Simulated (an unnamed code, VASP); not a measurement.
**LiSn16Ir8: VASP beside the unnamed code**

Aim: how closely do two programs agree when they are given the same cell, functional and k mesh? The structure shown is the end of the VASP relaxation below.

Main program and level: unnamed code; plane waves, with VASP 6.6.1 beside it; single point at PBEsol.

## 1. Starting point

The cell holds 25 atoms: 8 Ir, 16 Sn and 1 Li. Cell: a = 8.976 Å, b = 8.976 Å, c = 8.976 Å, α = 60.0°, β = 60.0°, γ = 60.0°. It derives from Sn2Ir. Nearest the centre at fractional (0.250, 0.250, 0.500): Sn9 at 1.61 Å, Sn18 at 1.63 Å, Ir6 at 2.22 Å, Ir4 at 2.23 Å, Li25 at 2.25 Å, Sn21 at 3.54 Å, Sn11 at 3.55 Å, Sn19 at 3.55 Å.

## 2. VASP: relaxation, PBEsol

This run makes the geometry at which the two programs are then compared.

Lines of VASP's logs that name or quote its potential files are left out.

INCAR

```
SYSTEM = LiSn16Ir8
PREC = Normal
ENCUT = 280
EDIFF = 1E-05
NELM = 120
ISMEAR = 1
SIGMA = 0.15
LREAL = Auto
ALGO = Fast
GGA = PS
LORBIT = 11
LWAVE = .FALSE.
LCHARG = .FALSE.
KPAR = 3
IBRION = 2
NSW = 60
ISIF = 2
EDIFFG = -0.05
POTIM = 0.4
MAXMIX = 40
ISYM = 0
```

POSCAR

```
LiSn16Ir8
1.0
    0.0000000000      6.3468368396      6.3468368396
    6.3468368396      0.0000000000      6.3468368396
    6.3468368396      6.3468368396      0.0000000000
Ir Sn Li
8 16 1
Direct
   -0.0042901955     -0.0003792747      0.0032023600
    0.0006924811      0.0017507008      0.4979026360
   -0.0047577167      0.5009915475     -0.0003813763
   -0.0013302176      0.4993126980      0.5034722768
    0.5014417051      0.0000343194     -0.0000376244
    0.4988741086      0.0008270706      0.5019341228
    0.4985248346      0.4943823274      0.0048019968
    0.4980246955      0.4974837790      0.5020792936
    0.3748083300      0.3779093854      0.3731393689
    0.3781725866      0.3756682042      0.8739360331
    0.3706309427      0.8745971727      0.3766095058
    0.3709771437      0.8768530670      0.8786721550
    0.8758137500      0.3768715003      0.3735830792
    0.8738423236      0.3739059099      0.8762010038
    0.8736803735      0.8784179613      0.3730617304
    0.8663108641      0.8759176135      0.8788845818
    0.1264654453      0.1203804643      0.1315634292
    0.1265739228      0.1207768155      0.6252820220
    0.1260870141      0.6255894181      0.1228160065
    0.1257982747      0.6236454379      0.6250773830
    0.6243295009      0.1226756224      0.1246626702
    0.6214970337      0.1250590638      0.6249614660
    0.6225357046      0.6272944406      0.1272967025
    0.6231708545      0.6261089903      0.6255029510
    0.2479485377      0.2483983142      0.7529414043
```

KPOINTS

```
Automatic mesh
0
Gamma
3 3 3
0 0 0
```

Potentials, in the order of the species: Ir, Sn and Li (PBE family, release 64).

Started as:

```console
$ mpirun -np 3 vasp_std
```

Numbers of over 12 decimals in the logs are rounded to 6 here.

Log:

```text
[banner, memory and clock lines left out]
running    3 mpi-ranks, on    1 nodes
 distrk:  each k-point on    1 cores,    3 groups
 distr:  one band on    1 cores,    1 groups

 POSCAR found type information on POSCAR IrSnLi
 POSCAR found :  3 types and      25 ions
|                                                                             |
|               ----> ADVICE to this user running VASP <----                  |
|                                                                             |
|     You enforced a specific xc type in the INCAR file but a different       |
|     [... a line on the potential file left out ...]
|     I HOPE YOU KNOW WHAT YOU ARE DOING!                                     |
|                                                                             |

 LDA part: xc-table for (Slater+PW92), standard interpolation
 POSCAR, INCAR and KPOINTS ok, starting setup
 FFT: planning ... GRIDC
 FFT: planning ... GRID_SOFT
 FFT: planning ... GRID
 WAVECAR not read
 entering main loop
       N       E                     dE             d eps       ncg     rms          rms(c)
DAV:   1     0.594548995213E+03    0.59455E+03   -0.37112E+04  2296   0.863E+02
DAV:   2    -0.916999143245E+02   -0.68625E+03   -0.64878E+03  2508   0.295E+02
DAV:   3    -0.157905497202E+03   -0.66206E+02   -0.63285E+02  2936   0.750E+01
DAV:   4    -0.160765087167E+03   -0.28596E+01   -0.28184E+01  3112   0.170E+01
DAV:   5    -0.160829176548E+03   -0.64089E-01   -0.63814E-01  2896   0.215E+00    0.253E+01
RMM:   6    -0.157750884915E+03    0.30783E+01   -0.45924E+00  2298   0.100E+01    0.102E+01
RMM:   7    -0.156643825987E+03    0.11071E+01   -0.20979E+00  2319   0.338E+00    0.403E+00
RMM:   8    -0.156471811933E+03    0.17201E+00   -0.52550E-01  2443   0.233E+00    0.555E-01
RMM:   9    -0.156476449163E+03   -0.46372E-02   -0.11989E-01  2581   0.110E+00    0.486E-01
RMM:  10    -0.156476994800E+03   -0.54564E-03   -0.26196E-02  2581   0.530E-01    0.239E-01
RMM:  11    -0.156477971508E+03   -0.97671E-03   -0.75643E-03  2511   0.271E-01    0.163E-01
RMM:  12    -0.156478305171E+03   -0.33366E-03   -0.20639E-03  2743   0.142E-01    0.381E-02
RMM:  13    -0.156478369085E+03   -0.63913E-04   -0.47246E-04  2848   0.584E-02    0.289E-02
RMM:  14    -0.156478387549E+03   -0.18464E-04   -0.76593E-05  2139   0.297E-02    0.115E-02
RMM:  15    -0.156478390949E+03   -0.33996E-05   -0.25460E-05  1439   0.159E-02
   1 F= -.15647839E+03 E0= -.15647256E+03  d E =-.156478E+03
[...]
2 F= -.15668833E+03 E0= -.15668228E+03  d E =-.209939E+00
[...]
3 F= -.15675045E+03 E0= -.15674462E+03  d E =-.272064E+00
[...]
4 F= -.15676407E+03 E0= -.15675798E+03  d E =-.136138E-01
[...]
5 F= -.15676816E+03 E0= -.15676195E+03  d E =-.177074E-01
[...]
6 F= -.15676820E+03 E0= -.15676198E+03  d E =-.177446E-01
 curvature:  -1.18 expect dE=-0.102E-02 dE for cont linesearch -0.322E-06
 trial: gam= 0.05469 g(F)=  0.863E-03 g(S)=  0.000E+00 ort =-0.667E-04 (trialstep = 0.140E+01)
 search vector abs. value=  0.905E-03
 bond charge predicted
       N       E                     dE             d eps       ncg     rms          rms(c)
DAV:   1    -0.156768952030E+03   -0.75593E-03   -0.82251E-02  2350   0.769E-01    0.412E-02
RMM:   2    -0.156769074986E+03   -0.12296E-03   -0.15588E-03  2296   0.153E-01    0.397E-02
RMM:   3    -0.156769116343E+03   -0.41356E-04   -0.50957E-04  2628   0.724E-02    0.396E-02
RMM:   4    -0.156769105626E+03    0.10717E-04   -0.96655E-05  2332   0.340E-02    0.372E-02
RMM:   5    -0.156769107769E+03   -0.21430E-05   -0.76493E-05  2078   0.245E-02
   7 F= -.15676911E+03 E0= -.15676289E+03  d E =-.908327E-03
 trial-energy change:   -0.000908  1 .order   -0.000886   -0.001202   -0.000571
 step:   2.6628(harm=  2.6628)  dis= 0.00403  next Energy=  -156.769344 (dE=-0.114E-02)
 reached required accuracy - stopping structural energy minimisation
```

OUTCAR, selected parts (step 2):

```text
ion  position               nearest neighbor table
   1  0.996  1.000  0.003-  15 2.71  21 2.72  19 2.74  14 2.74  12 2.75  16 2.77  18 2.77  17 2.78
                            25 3.18
   2  0.001  0.002  0.498-  17 2.68  11 2.71  18 2.73  13 2.75  15 2.75  20 2.77  22 2.78  16 2.79

 Found     14 irreducible k-points:

   k-points           NKPTS =     14   k-points in BZ     NKDIM =     14   number of bands    NBANDS=     82

   dimension x,y,z NGX =    40 NGY =   40 NGZ =   40
   dimension x,y,z NGXF=    80 NGYF=   80 NGZF=   80

   ENCUT  =  280.0 eV  20.58 Ry    4.54 a.u.  12.25 12.25 12.25*2*pi/ulx,y,z

   NELECT =     137.0000    total number of electrons

 k-points in reciprocal lattice and weights: Automatic mesh
   0.00000000  0.00000000  0.00000000       0.037
   0.33333333  0.00000000  0.00000000       0.074
   0.00000000  0.33333333  0.00000000       0.074
   0.00000000  0.00000000  0.33333333       0.074
   0.33333333  0.33333333  0.33333333       0.074
   0.33333333  0.33333333  0.00000000       0.074
   0.00000000  0.33333333  0.33333333       0.074
   0.33333333  0.00000000  0.33333333       0.074
  -0.33333333  0.33333333  0.00000000       0.074
[...]
-0.33333333  0.33333333 -0.33333333       0.074
   0.33333333 -0.33333333 -0.33333333       0.074

 average (electrostatic) potential at core
       1 -50.8785       2 -50.9147       3 -50.8788       4 -50.8795       5 -50.8771
       6 -50.8779       7 -50.9142       8 -50.8786       9 -42.0936      10 -42.0938
      11 -42.1424      12 -42.0941      13 -42.1451      14 -42.0949      15 -42.1435
      16 -42.1425      17 -42.0948      18 -42.0944      19 -42.1433      20 -42.0936
      21 -42.1430      22 -42.0944      23 -42.1430      24 -42.1438      25 -24.0208

 E-fermi :   6.7392

 k-point     1 :       0.0000    0.0000    0.0000
  band No.  band energies     occupation
    ...
     66       6.5875      2.05246
     67       6.5902      2.04878
     68       6.5942      2.04260
     69       6.6560      1.79724
     70       6.6573      1.78841
     71       7.8803     -0.00000
     72       7.8816     -0.00000
     73       7.8861     -0.00000
     74       7.9531     -0.00000
     75       8.0160     -0.00000
    ...

 k-point     2 :       0.3333    0.0000    0.0000
  band No.  band energies     occupation
    ...
     64       6.0070      2.00000
     65       6.0107      2.00000
     66       6.0838      2.00000
     67       6.0883      2.00000
     68       6.1327      2.00000
     69       7.3353     -0.00000
     70       7.3943     -0.00000
     71       7.3973     -0.00000
     72       7.4453     -0.00000
     73       8.1861     -0.00000
    ...

 k-point     3 :       0.0000    0.3333    0.0000
  band No.  band energies     occupation
    ...
     64       6.0050      2.00000
     65       6.0090      2.00000
     66       6.0853      2.00000
     67       6.0885      2.00000
     68       6.1353      2.00000
     69       7.3341     -0.00000
     70       7.3950     -0.00000
     71       7.3955     -0.00000
     72       7.4455     -0.00000
     73       8.1871     -0.00000
    ...

  Total        2.5577097      2.5604167      2.6038495     -0.0054060     -0.0284845     -0.0015979
  in kB        8.0141938      8.0226757      8.1587658     -0.0169387     -0.0892517     -0.0050069
  external PRESSURE =       8.0652118 kB  Pullay stress =       0.0000000 kB

  energy-cutoff  :      280.00
  volume of cell :      511.33
      direct lattice vectors                 reciprocal lattice vectors
     0.000000000  6.346836840  6.346836840    -0.078779400  0.078779400  0.078779400
     6.346836840  0.000000000  6.346836840     0.078779400 -0.078779400  0.078779400
     6.346836840  6.346836840  0.000000000     0.078779400  0.078779400 -0.078779400

 POSITION                                       TOTAL-FORCE (eV/Angst)
 -----------------------------------------------------------------------------------
      6.35125      6.34353      0.01671         0.005349      0.005092      0.010368
      3.18013      9.51780      6.33884         0.001537     -0.006468     -0.004643
      9.49019      6.34032      3.16589         0.011846      0.011563     -0.006931
      6.35236      3.20498      3.16788        -0.002108     -0.006743     -0.016538
      6.35360      9.48515      3.16263        -0.005765      0.002484     -0.002497
      3.21180      6.34570      3.16184        -0.004000      0.007471      0.004267
      3.17746      3.17487      6.33475         0.005489     -0.007979      0.000046
      6.35218      6.34590      6.30914        -0.000065     -0.000929      0.000564
      4.73279      4.72191      4.78350        -0.007552      0.007334      0.017068
      7.97070      7.96668      4.79066         0.010116      0.002438     -0.012874
      7.92847      4.77221      7.93090         0.005869     -0.021093      0.010722
     11.07968      7.96980      7.88454        -0.012620     -0.009509      0.010304
      4.77834      7.92297      7.94010        -0.011994     -0.002004     -0.024451
      7.97050     11.07156      7.88340         0.010218     -0.004024      0.016145
      7.92689      7.92228     11.09068         0.010133     -0.000328     -0.011028
     11.12214     11.10781     11.08401         0.003436      0.016476      0.010130
      1.63180      1.62073      1.54490        -0.016202     -0.003566     -0.016399
      4.73050      4.72551      1.54002        -0.005298     -0.007961      0.003364
      4.77122      1.56953      4.73993         0.009132      0.017657      0.000498
      7.97466      4.72165      4.78605        -0.001135      0.006952      0.007647
      1.58225      4.76997      4.73360         0.003484     -0.002926      0.013660
      4.72868      7.96136      4.78752         0.009496      0.017790     -0.008130
      4.77484      4.76959      7.93270        -0.006573     -0.009769      0.004821
      7.93176      7.92657      7.93870        -0.003631     -0.008801     -0.023217
      6.35723      6.34801      3.15608        -0.009162     -0.003154      0.017105
 -----------------------------------------------------------------------------------
    total drift:                                0.008234      0.007153     -0.028184

  FREE ENERGIE OF THE ION-ELECTRON SYSTEM (eV)
  ---------------------------------------------------
  free  energy   TOTEN  =      -156.7691077688 eV

  energy  without entropy=     -156.7504451983  energy(sigma->0) =     -156.76288691

 reached required accuracy - stopping structural energy minimisation

 total charge
# of ion       s       p       d       tot
------------------------------------------
    1        0.651   0.551   7.224   8.426
    2        0.661   0.578   7.261   8.500
    3        0.651   0.550   7.224   8.426
    4        0.651   0.551   7.225   8.427
    5        0.651   0.550   7.224   8.425
    6        0.651   0.550   7.224   8.425
    7        0.661   0.578   7.261   8.499
    8        0.651   0.551   7.224   8.426
    9        1.353   1.733   0.267   3.354
   10        1.353   1.733   0.267   3.354
   11        1.355   1.687   0.256   3.299
   12        1.354   1.732   0.266   3.352
   13        1.356   1.686   0.255   3.297
   14        1.353   1.734   0.267   3.354
   15        1.356   1.687   0.256   3.298
   16        1.355   1.688   0.256   3.299
   17        1.354   1.732   0.267   3.353
   18        1.353   1.733   0.267   3.354
   19        1.356   1.687   0.256   3.298
   20        1.353   1.734   0.268   3.355
   21        1.355   1.688   0.256   3.299
   22        1.354   1.732   0.267   3.352
   23        1.356   1.687   0.256   3.298
   24        1.356   1.686   0.255   3.298
   25        0.087   0.199   0.000   0.286
--------------------------------------------------
tot         26.988  32.016  62.048 121.053

[... 3 further parts left out ...]
```

The data set Sn keeps the semicore shell frozen, which is cheaper and a little less accurate.

(Part 1 of 2 ends here.)

[Lines on the potential files, build, host, timing and source positions are cut from VASP's logs without a mark.]

[Logs are printed without paths, hosts, clocks, repeated set-up lines and the standing remarks that a program may print on its own settings, such as how far it seeks lower states.]

[Hosts, paths, dates, database ids (printed as entryN), source tags and the programs' standing remarks are cut or masked in the printed files.]
